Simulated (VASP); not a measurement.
# Y2CI2 (P-3m1) in VASP: single point with PBEsol

Aim: the single point of Y2CI2 with PBEsol.

Everything below comes from runs of VASP 6.6.1. Logs are shortened: lines on timing, memory, paths and dates and some standing lists are left out, and cuts for length are marked.

**1. The cell of the first run**

It takes space group P-3m1 (No. 164, trigonal). The conventional cell has a = 3.858 Å, b = 3.858 Å, c = 10.470 Å, α = 90.00°, β = 90.00°, γ = 120.00°. Y (site symmetry 3m) has 3 C at 2.58 Å and 3 I at 3.10 Å and 3 Y at 3.44 Å within 3.5 Å. Within 3.4 Å of C (site symmetry -3m) lie 6 Y at 2.58 Å. I (site symmetry 3m) has 3 Y at 3.10 Å and 9 I at 3.86 to 4.19 Å and 3 C at 4.12 Å within 4.2 Å.

**2. Single point, PBEsol**

Contents of INCAR:

```
  PREC = Accurate
  ENCUT = 520
  EDIFF = 1E-7
  ISMEAR = 0
  SIGMA = 0.01
  LREAL = F
  LASPH = T
  NELM = 100
  ALGO = Normal
  ISIF = 2
  LWAVE = F
  LCHARG = F
  GGA = PS
  NBANDS = 28
```

Contents of KPOINTS:

```
regular mesh
0
Gamma
  6 6 2
```

Contents of POSCAR:

```
Y2CI2
1.0
    3.8575382304      0.0000000000      0.0000000000
   -1.9287691152      3.3407261036      0.0000000000
    0.0000000000      0.0000000000     10.4702417500
Y C I
2 1 2
Direct
    0.3333333333      0.6666666667      0.1250769449
    0.6666666667      0.3333333333      0.8749230551
    0.0000000000      0.0000000000      0.0000000000
    0.3333333333      0.6666666667      0.6692415172
    0.6666666667      0.3333333333      0.3307584828
```

Potentials or basis: VASP PAW PBE potentials, release 64 (Y_sv, C, I).

Launch:

```bash
$ cat potpaw_PBE.64/Y_sv/POTCAR potpaw_PBE.64/C/POTCAR potpaw_PBE.64/I/POTCAR > POTCAR
$ mpirun -np 1 vasp_std > vasp.out
```

OUTCAR:

```text
PREC = Accurate
   ENCUT = 520
   EDIFF = 1E-7
   ISMEAR = 0
   LREAL = F
   LASPH = T
   NELM = 100
   ISIF = 2
   GGA = PS

 ion  position               nearest neighbor table
   1  0.333  0.667  0.125-   3 2.58   3 2.58   3 2.58   5 3.10   5 3.10   5 3.10   2 3.44   2 3.44
                             2 3.44
   2  0.667  0.333  0.875-   3 2.58   3 2.58   3 2.58   4 3.10   4 3.10   4 3.10   1 3.44   1 3.44
                             1 3.44
   3  0.000  0.000  0.000-   1 2.58   2 2.58   2 2.58   1 2.58   2 2.58   1 2.58
   4  0.333  0.667  0.669-   2 3.10   2 3.10   2 3.10
   5  0.667  0.333  0.331-   1 3.10   1 3.10   1 3.10

  LATTYP: Found a hexagonal cell.
 ALAT       =     3.8575382304
 C/A-ratio  =     2.7142289006

  Lattice vectors:

 A1 = (   3.8575382304,   0.0000000000,   0.0000000000)
 A2 = (  -1.9287691152,   3.3407261036,   0.0000000000)
 A3 = (   0.0000000000,   0.0000000000,  10.4702417500)

Analysis of symmetry for initial positions (statically):
=====================================================================
 Subroutine PRICEL returns:
 Original cell was already a primitive cell.

 Routine SETGRP: Setting up the symmetry group for a
 hexagonal supercell.

 Subroutine GETGRP returns: Found 12 space group operations
 (whereof 12 operations were pure point group operations)
 out of a pool of 24 trial point group operations.

The static configuration has the point symmetry D_3d.

Analysis of symmetry for dynamics (positions and initial velocities):
=====================================================================
 Subroutine PRICEL returns:
 Original cell was already a primitive cell.

 Routine SETGRP: Setting up the symmetry group for a
 hexagonal supercell.

 Subroutine GETGRP returns: Found 12 space group operations
 (whereof 12 operations were pure point group operations)
 out of a pool of 24 trial point group operations.

The dynamic configuration has the point symmetry D_3d.

 Subroutine INISYM returns: Found 12 space group operations
 (whereof 12 operations are pure point group operations),
 and found     1 'primitive' translations

----------------------------------------------------------------------------------------

                                     Primitive cell
[... 84 lines left out ...]
   ENCUT  =  520.0 eV  38.22 Ry    6.18 a.u.   7.17  7.17 19.47*2*pi/ulx,y,z
   NELM   =    100;   NELMIN=  2; NELMDL= -5     # of ELM steps
   EDIFF  = 0.1E-06   stopping-criterion for ELM
   LREAL  =      F    real-space projection
   EDIFFG = 0.1E-05   stopping-criterion for IOM
   NSW    =      0    number of steps for IOM
   IBRION =     -1    ionic relax: 0-MD 1-quasi-New 2-CG
   NFREE  =      0    steps in history (QN), initial steepest desc. (CG)
   ISIF   =      2    stress and relaxation
   ISYM   =      2    0-nonsym 1-usesym 2-fastsym
   POTIM  = 0.5000    time-step for ionic-motion
   TEBEG  =    0.0;   TEEND  =   0.0 temperature during run
   PSTRESS=    0.0 pullay stress
   NELECT =      40.0000    total number of electrons
   NUPDOWN=      -1.0000    fix difference up-down
   EMIN   =  10.00;   EMAX   =-10.00  energy-range for DOS
   EFERMI =   0.00;   METHOD = LEGACY
   ISMEAR =     0;   SIGMA  =   0.01  broadening in eV -4-tet -1-fermi 0-gaus
   EFERMI_NEDOS =   21; number of points for ismear=-14 and -15
   IALGO  =     38    algorithm
   IMIX   =      4    mixing-type and parameters
     AMIX     =   0.40;   BMIX     =  1.00
     AMIX_MAG =   1.60;   BMIX_MAG =  1.00
  volume/ion in A,a.u.               =      26.99       182.11
  Fermi-wavevector in a.u.,A,eV,Ry     =   1.091588  2.062803 16.212228  1.191565
  Thomas-Fermi vector in A             =   2.227837
   LORBIT       =      0    0 simple, 1 ext, 2 COOP (PROOUT), +10 PAW based schemes
   GGA     = PS    functional components
   LHFCALC =     F    Hartree Fock is set to
   AEXX    =    0.0000 exact exchange contribution
   IVDW    =     0    specifies the selected vdW correction
   LEPSILON=     F    determine dielectric tensor
   LRPA    =     F    only Hartree local field effects (RPA)
 non-spin polarized calculation
 Gauss-broadening in eV      SIGMA  =   0.01
  energy-cutoff  :      520.00
  volume of cell :      134.93
 maximum number of plane-waves:      3656
 NGX is ok and might be reduce to    30
   NGX = 15   NGY = 15   NGZ = 39

 number of electron      39.9999997 magnetization

 Free energy of the ion-electron system (eV)
  ---------------------------------------------------
  ext. energy  EPLUGINS =         0.00000000
  ---------------------------------------------------
  free energy    TOTEN  =       -31.92619548 eV

  energy without entropy =      -31.92619548  energy(sigma->0) =      -31.92619548

 E-fermi :   4.0230     XC(G=0):  -9.5757

 val. band max:        3.9328854123   @ k =   0.0000   0.0000   0.0000
 cond. band min:       4.3123357714   @ k =   0.5000   0.0000   0.0000
 fundamental gap:      0.3794503591
 Fermi energy:         4.0230388817

 k-point     1 :       0.0000    0.0000    0.0000
  band No.  band energies     occupation
      1     -37.7432      2.00000
      2     -37.6872      2.00000
      3     -18.0395      2.00000
      4     -17.6713      2.00000
      5     -17.6713      2.00000
      6     -17.6552      2.00000
[... 423 lines left out ...]
     27       9.5490      0.00000
     28       9.5590      0.00000

------------------------ aborting loop because EDIFF is reached ----------------------------------------

  FORCE on cell =-STRESS in cart. coord.  units (eV):
  Direction    XX          YY          ZZ          XY          YZ          ZX
  --------------------------------------------------------------------------------------
  -------------------------------------------------------------------------------------
  Total       -1.5319120     -1.5319120     -1.0983085     -0.0000000      0.0000000      0.0000000
  in kB      -18.1901629    -18.1901629    -13.0414864     -0.0000000      0.0000000      0.0000000
  external PRESSURE =     -16.4739374 kB  Pullay stress =       0.0000000 kB

 VOLUME and BASIS-vectors are now :
 -----------------------------------------------------------------------------
  energy-cutoff  :      520.00
  volume of cell :      134.93
      direct lattice vectors                 reciprocal lattice vectors
     3.857538230  0.000000000  0.000000000     0.259232687  0.149668062  0.000000000
    -1.928769115  3.340726104  0.000000000     0.000000000  0.299336123  0.000000000
     0.000000000  0.000000000 10.470241750     0.000000000  0.000000000  0.095508778

 POSITION                                       TOTAL-FORCE (eV/Angst)
 -----------------------------------------------------------------------------------
     -0.00000      2.22715      1.30959        -0.000000     -0.000000     -0.056266
      1.92877      1.11358      9.16066         0.000000      0.000000      0.056266
      0.00000      0.00000      0.00000        -0.000000      0.000000      0.000000
     -0.00000      2.22715      7.00712        -0.000000      0.000000      0.166620
      1.92877      1.11358      3.46312         0.000000     -0.000000     -0.166620
 -----------------------------------------------------------------------------------
    total drift:                               -0.000000      0.000000     -0.000000

  FREE ENERGIE OF THE ION-ELECTRON SYSTEM (eV)
  ---------------------------------------------------
  free  energy   TOTEN  =       -31.9261954782 eV

  energy  without entropy=      -31.9261954782  energy(sigma->0) =      -31.92619548
```

stdout:

```text
POSCAR found type information on POSCAR Y C I
 POSCAR found :  3 types and       5 ions
 scaLAPACK will be used
 -----------------------------------------------------------------------------
|                                                                             |
|                                                                             |
|     You enforced a specific xc type in the INCAR file but a different       |
|     I HOPE YOU KNOW WHAT YOU ARE DOING!                                     |
|                                                                             |
 -----------------------------------------------------------------------------

 LDA part: xc-table for (Slater+PW92), standard interpolation
 POSCAR, INCAR and KPOINTS ok, starting setup
 FFT: planning ... GRIDC
 FFT: planning ... GRID_SOFT
 FFT: planning ... GRID
 WAVECAR not read
 entering main loop
```

Run time: 50 s. Hardware: 1 thread of Intel Xeon 8481C, shared host; peak memory 0.28 GiB.

Results:

| Property | Result |
| --- | --- |
| Free energy | -31.9262 eV |
| Pressure | -1.6 GPa |
| Largest force | 0.167 eV/Å |
| Band gap on the k mesh | 0.38 eV (least direct gap 0.80 eV) |

Forces in eV/Å, atoms in the order of the input:
```
Y    0.000  0.000 -0.056
Y    0.000  0.000  0.056
C    0.000  0.000  0.000
I    0.000  0.000  0.167
I    0.000  0.000 -0.167
```

Stress tensor (GPa, compression positive):
```
-1.82  0.00  0.00
 0.00 -1.82  0.00
 0.00  0.00 -1.30
```

Levels at points of the mesh, in eV from the valence-band top:
| k point | band 16 | band 17 | band 18 | band 19 | band 20 | band 21 | band 22 | band 23 | band 24 | band 25 |
| --- | --- | --- | --- | --- | --- | --- | --- | --- | --- | --- |
| (0.00, 0.00, 0.00) | -0.87 | -0.87 | -0.75 | 0.00 | 0.00 | 2.28 | 2.28 | 2.55 | 3.47 | 3.71 |
| (0.50, 0.00, 0.00) | -1.89 | -1.56 | -1.52 | -0.58 | -0.42 | 0.38 | 3.59 | 4.02 | 4.37 | 4.53 |
| (0.00, 0.00, 0.50) | -1.41 | -0.78 | -0.78 | -0.07 | -0.07 | 2.29 | 2.29 | 2.69 | 3.53 | 4.17 |
| (0.50, 0.00, 0.50) | -1.76 | -1.73 | -1.71 | -0.60 | -0.37 | 0.45 | 3.52 | 3.73 | 4.20 | 4.57 |

Caveat: semilocal functionals underestimate gaps, and a narrow one can read as zero; the PAW data sets were made with another functional, which shifts forces and pressure a little; spin-orbit coupling is left out, which moves the levels of the heavy elements; this functional lacks dispersion, which binds layers or chains, so the pressure and a relaxed spacing across them are unreliable.
